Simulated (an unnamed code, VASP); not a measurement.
# BaZrO3: VASP beside the unnamed code, part 3 of 3

Wanted: the spread between two codes on one cell, functional and k mesh. The cell is taken from a series of runs on this material, whose earlier steps may have relaxed, scaled, displaced or heated it; both programs get it as it stands.

VASP 6.6.1 and the unnamed code.

So far: Starting point; VASP: zone-centre phonons, PBE.

## (3) the unnamed code: zone-centre phonons, PBE

Level of this step: the unnamed code beside VASP: Kohn-Sham DFT, plane waves, PBE (unnamed code).

The unnamed code runs on its PAW soft_1 files.

The same cell, functional and mesh now go to the unnamed code, which takes its cutoff from its data sets.

Input file input.yaml:

```yaml
crystal:
  lattice:
    - [4.0813221682, 0.0, 0.0]
    - [0.0, 4.0813221682, 0.0]
    - [0.0, 0.0, 4.0813221682]
  atoms:
    - { symbol: O, position: [0.0, 0.5, 0.5] }
    - { symbol: O, position: [0.5, 0.0, 0.5] }
    - { symbol: O, position: [0.5, 0.5, 0.0] }
    - { symbol: Zr, position: [0.5, 0.5, 0.5] }
    - { symbol: Ba, position: [0.0, 0.0, 0.0] }
kpoints:
  mp_grid: { grid: [8, 8, 8] }
hamiltonian:
  xc: pbe
  pseudopotentials: { kind: paw, paw: { folder: soft_1 } }
scf:
  occupations: { method: fixed }
output:
  eigenvalues: true
phonons:
  method: dfpt
  dielectric: true
  rigid_motions: translations
```

On the command line:

```
> dft run input.yaml --threads 4 --pin off --max-ram 16384MiB --backend cpu --events-out ev --progress --plain --runs-dir out
```

Numbers of over 12 decimals in the logs are rounded to 6 here.

The program printed:

```text
Engine: dft, aarch64-unknown-linux-gnu
Pseudopotentials: kind: paw
Pseudopotential: O, paw, valence charge 6, recommended cutoff 420 eV (normal), soft_1/O.paw
Pseudopotential: Zr, paw, valence charge 12, recommended cutoff 420 eV (normal), soft_1/Zr.paw
Pseudopotential: Ba, paw, valence charge 10, recommended cutoff 420 eV (normal), soft_1/Ba.paw
Functional definition: PBE
  parameter kappa = 0.804
  parameter beta = 0.066725
  exchange = pbe_x(kappa = kappa, mu = beta*pi^2/3)
  correlation = pbe_c(beta = beta)
Crystal: 5 atoms, lattice volume = 67.983 Å³
Basis set: ecut = 420 eV, 1357 PW (Γ), exchange–correlation on 60×60×60 points (8 copies of the dense FFT grid, shifted against one another)
Bands: 25, of which v1, the nominal top of the filled ones, is band 20 counted from 1 (19 counted from 0)
Symmetry: 48 space group operations
k-points: 170 of 512 (irreducible under 2 space group operations, time reversal used)
Non-local potential: O, projectors of the file, l = 0: 2, l = 1: 2, l = 2: 1
Non-local potential: Zr, projectors of the file, l = 0: 3, l = 1: 2, l = 2: 2, l = 3: 1
Non-local potential: Ba, projectors of the file, l = 0: 3, l = 1: 2, l = 2: 2, l = 3: 2
PAW form: soft (Blöchl's): semilocal exchange-correlation on the pseudo side does not see the compensation charge
PAW one-centre angular grid: O, 110 points (default); XC on 64 Gauss nodes
PAW one-centre angular grid: Zr, 590 points (default); XC on 64 Gauss nodes
PAW one-centre angular grid: Ba, 194 points (default); XC on 64 Gauss nodes
Initial density: superposition of atomic densities (chi_scale 0.1, normalization cell, long waves kept (reshape's long-wave potential 0.00 eV rms))
Initial wavefunctions: pseudopotential atomic-orbital guess
Functional: x = pbe(κ = 0.804, μ = 0.219515), c = pbe(β = 0.066725)
SCF iter   1: F=—  HF=-11844.438690 eV  |F-HF|=—  |Δ(HF+E_count)|=         —  Δρ=4.74e-2  dr2=1.04e0  ethr=3.10e-3  ⟨swp⟩=4.8  Hψ=18376  notcnv=0  defer=394
preconditioner: auto → Resta (q_TF=auto, 2.497 Å⁻¹)  ε∞=3.8  [insulator: Δε(μ)=3.103 eV  Ē_g=16.472 eV  n_scr=18 (ndim 8)  ℏωp=27.8 eV  f_vac=0.000  ε∞_Penn≈3.8]
SCF iter   2: F=—  HF=-11844.426969 eV  |F-HF|=—  |Δ(HF+E_count)|=   1.17e-2  Δρ=2.44e-2  dr2=3.45e-1  ethr=2.61e-3  ⟨swp⟩=2.2  Hψ=6460  notcnv=0  defer=395
SCF iter   3: F=—  HF=-11844.485646 eV  |F-HF|=—  |Δ(HF+E_count)|=   5.87e-2  Δρ=1.71e-2  dr2=1.32e-1  ethr=8.62e-4  ⟨swp⟩=2.6  Hψ=7321  notcnv=0  defer=413
SCF iter   4: F=—  HF=-11844.463034 eV  |F-HF|=—  |Δ(HF+E_count)|=   2.26e-2  Δρ=2.43e-3  dr2=2.14e-3  ethr=3.31e-4  ⟨swp⟩=2.1  Hψ=6145  notcnv=0  defer=455
SCF iter   5: F=—  HF=-11844.466149 eV  |F-HF|=—  |Δ(HF+E_count)|=   3.12e-3  Δρ=3.06e-4  dr2=4.83e-5  ethr=5.35e-6  ⟨swp⟩=2.0  Hψ=6521  notcnv=0  defer=483
SCF iter   6: F=—  HF=-11844.466222 eV  |F-HF|=—  |Δ(HF+E_count)|=   7.31e-5  Δρ=6.75e-5  dr2=3.27e-6  ethr=1.21e-7  ⟨swp⟩=2.0  Hψ=7345  notcnv=0  defer=441
SCF iter   7: F=—  HF=-11844.466226 eV  |F-HF|=—  |Δ(HF+E_count)|=   4.16e-6  Δρ=1.71e-5  dr2=1.61e-7  ethr=8.19e-9  ⟨swp⟩=2.0  Hψ=6667  notcnv=0  defer=276
SCF iter   8: F=—  HF=-11844.466227 eV  |F-HF|=—  |Δ(HF+E_count)|=   8.74e-8  Δρ=2.35e-6  dr2=2.87e-9  ethr=4.01e-10  ⟨swp⟩=2.5  Hψ=7457  notcnv=0  defer=278
SCF iter   9: F=-11844.466227 eV  HF=-11844.466227 eV  |F-HF|=5.82e-11  |Δ(HF+E_count)|=   1.56e-9  Δρ=5.04e-7  dr2=8.62e-11  ethr=1.00e-12  ⟨swp⟩=11.5  Hψ=31973  notcnv=0
SCF 1 converged in 9 iterations: F = -11844.466227 eV  dr2 = 8.62e-11
  greatest PAW one-centre occupation: 0.998 electrons in one spin orbital (limit 2), on the Zr atom at site 3 (counted from 0), in its partial waves of l = 0
DFPT response loops at Γ: preconditioner auto → none (the input reference at scf.mixing.eps_inf says where Resta's filter doesn't serve); β = 0.50; Broyden in place of MSR1
SCF converged after 9 iterations
Free energy (F): -11844.466227 eV
Harris-Foulkes:  -11844.466227 eV  (|F-HF|=5.82e-11)
Internal energy: -11844.466227 eV  (E = F + TS)
E sigma→0 (E₀):  -11844.466227 eV
Fermi energy:    10.895346 eV
--- Per-component energies (eV) ---
  E_band       = -44.513565
  E_kinetic    = 996.252012
  E_local      = -1847.366194  (includes V_loc(G=0)·N_el)
  E_nonlocal   = 323.397936
  E_hartree    = 672.152786
  E_xc         = -574.702037
  E_vxc        = -594.302023  (∫ρ·V_xc dr)
  E_paw        = -8647.811449  (= ΣΔE_a)
  E_vpaw       = -266.803046  (= ΣTr[D̂ρ^β])
  E_aug_tail   = 0.002293  (compensation charges beyond the density's cutoff)
  E_ewald      = -2766.391572
  E_smearing   = -0.000000  (= −TS)
  E_closure    = 0.000000  (closes the sum)
  Σ components = -11844.466227   (vs F -11844.466227, Δ=0.00e0)
--- Band table (eV; the first three rows and the last of 170) ---
  k-point 0: bands = [... 16 lower, 9.7742, 10.8253, 10.8253, 10.8253, 14.3197, 14.3197, 14.3197, 15.7599, ... 1 higher]
  k-point 1: bands = [... 16 lower, 9.6511, 10.3452, 10.7761, 10.7761, 14.3734, 14.7161, 14.7161, 16.0311, ... 1 higher]
  k-point 2: bands = [... 16 lower, 9.3812, 9.6226, 10.6973, 10.6973, 14.5134, 15.6548, 15.6548, 16.6958, ... 1 higher]
  k-point 169: bands = [... 16 lower, 8.3976, 10.8953, 10.8953, 10.8953, 17.3055, 17.3055, 17.3055, 18.6022, ... 1 higher]
--- Phonons (Γ-DFPT): 4 representative perturbations + reference, on 170 of 512 k-points (Σ response iterations 12) ---
  k mesh reduced under 2 symmetry operations, with k and −k counted as one. Each operation leaves every solved perturbation unchanged. A smaller set is not considered because the run solves the response to a homogeneous field
  ASR residual: 3.904e-4 → 0.000e0 eV/Å²; symmetrization residual: 4.207e-6 eV/Å²
  ASR residual per site (eV/Å²): 3.90e-4 3.90e-4 3.90e-4 3.73e-4 1.39e-4
  Γ frequencies (cm⁻¹): 0.00 0.00 0.00 127.97 127.97 127.97 157.70 157.70 157.70 181.91 181.91 181.91 610.23 610.23 610.23
  ε∞ (high-frequency dielectric tensor):
        4.872873     0.000000     0.000000
        0.000000     4.872873     0.000000
        0.000000     0.000000     4.872873
  ε⁰ (static dielectric tensor: ions relaxed, cell fixed):
       49.254629     0.000000     0.000000
        0.000000    49.254629     0.000000
        0.000000     0.000000    49.254629
  ε⁰ − ε∞ (ionic part):
       44.381756     0.000000     0.000000
        0.000000    44.381756     0.000000
        0.000000     0.000000    44.381756
  softest optical mode at Γ: 127.97 cm⁻¹; the repairs (sum rule, projections) moved no ω² at Γ by more than (2.78 cm⁻¹)²
  Born effective charges Z* (e; rows j = field, columns β = displacement):
    site 0:
        -4.79838    0.00000   -0.00000
        -0.00000   -2.05981    0.00000
         0.00000    0.00000   -2.05981
    site 1:
        -2.05981    0.00000   -0.00000
        -0.00000   -4.79838   -0.00000
         0.00000    0.00000   -2.05981
    site 2:
        -2.05981   -0.00000    0.00000
         0.00000   -2.05981    0.00000
         0.00000    0.00000   -4.79838
    site 3:
         6.12191    0.00000   -0.00000
         0.00000    6.12191    0.00000
         0.00000    0.00000    6.12191
    site 4:
         2.79610    0.00000    0.00000
        -0.00000    2.79610    0.00000
         0.00000    0.00000    2.79610
  Z* charge neutrality: 2.512e-6 e pre-enforcement
  k-mesh period / interband length: 32.7 Å / 1.52 Å = 21.45 at k = (0.0000, 0.0000, 0.0000), direct gap 3.494 eV — 14 or more, which is no proof of convergence
  optical modes at Γ without the LO–TO term, one row a degenerate level:
      ω (cm⁻¹)  modes    IR ((D/Å)²/amu)
[...]
optical modes at Γ + LO–TO along q̂ = [1.0000, 0.0000, 0.0000]:
      ω (cm⁻¹)  modes    IR ((D/Å)²/amu)
[...]
optical modes at Γ + LO–TO along q̂ = [0.0000, 1.0000, 0.0000]:
      ω (cm⁻¹)  modes    IR ((D/Å)²/amu)
[...]
791.06      1            48.0364
  optical modes at Γ + LO–TO along q̂ = [0.0000, 0.0000, 1.0000]:
      ω (cm⁻¹)  modes    IR ((D/Å)²/amu)
        127.97      2            29.8565
        156.12      1             0.0573
        157.70      3             0.0000
        181.91      2            28.4819
        365.69      1             8.1362
        610.23      2            54.1213
        791.06      1            48.0364
```

Wall time 50 s (4 threads of Arm Neoverse V2, shared host); peak memory 1.4 GiB.

## (4) Side by side

Known differences besides the potentials themselves: fixed occupations in the unnamed code, narrow Gaussian smearing in VASP; the cutoff is 420 eV in the unnamed code and 600 eV in VASP. Total energies have different zeros and are not compared.

Both answers:

| quantity | unnamed code | VASP | difference |
| --- | --- | --- | --- |
| ε∞ xx | 4.87 | 4.88 | -0.15 % |
| ε∞ yy | 4.87 | 4.88 | -0.15 % |
| ε∞ zz | 4.87 | 4.88 | -0.15 % |
| Born charge of O1 (mean of the diagonal) (e) | -2.97 | -2.97 | 0.00 |
| Born charge of Zr4 (mean of the diagonal) (e) | 6.12 | 6.13 | -0.01 |
| Born charge of Ba5 (mean of the diagonal) (e) | 2.80 | 2.78 | +0.02 |
| optical mode 1 to 3 (cm⁻¹) | 128.0 | 143.3 | -10.71 % |
| optical mode 4 to 6 (cm⁻¹) | 157.7 | 170.0 | -7.22 % |
| optical mode 7 to 9 (cm⁻¹) | 181.9 | 186.1 | -2.25 % |
| optical mode 10 to 12 (cm⁻¹) | 610.2 | 617.3 | -1.14 % |

Modes are paired by rising frequency, not by their patterns, so a pair may set unlike modes beside each other; they are those without the splitting of longitudinal modes.

## (5) What came out

* r.m.s. difference of the optical zone-centre modes, each program's sorted by frequency (zone-centre phonons, PBE): 11 cm⁻¹
* difference in optical mode 1 to 3 (zone-centre phonons, PBE): -10.7 %

In words: The r.m.s. difference of the optical zone-centre modes, each program's sorted by frequency is 11 cm⁻¹ (zone-centre phonons, PBE). Among the rows given in per cent, the largest difference of the zone-centre phonons, PBE pair is in optical mode 1 to 3, -10.7 %. What causes the difference of the zone-centre phonons, PBE pair stays open here. Such differences can come from data sets, numerical settings and the points named under the comparisons, not from the functional's error against experiment.

[Lines on the potential files, build, host, timing and source positions are cut from VASP's logs without a mark.]

[Logs are printed without paths, hosts, clocks, repeated set-up lines and the standing remarks that a program may print on its own settings, such as how far it seeks lower states.]

[Hosts, paths, dates, database ids (printed as entryN), source tags and the programs' standing remarks are cut or masked in the printed files.]

[VASP runs that did not converge can be left out without a line of their own.]
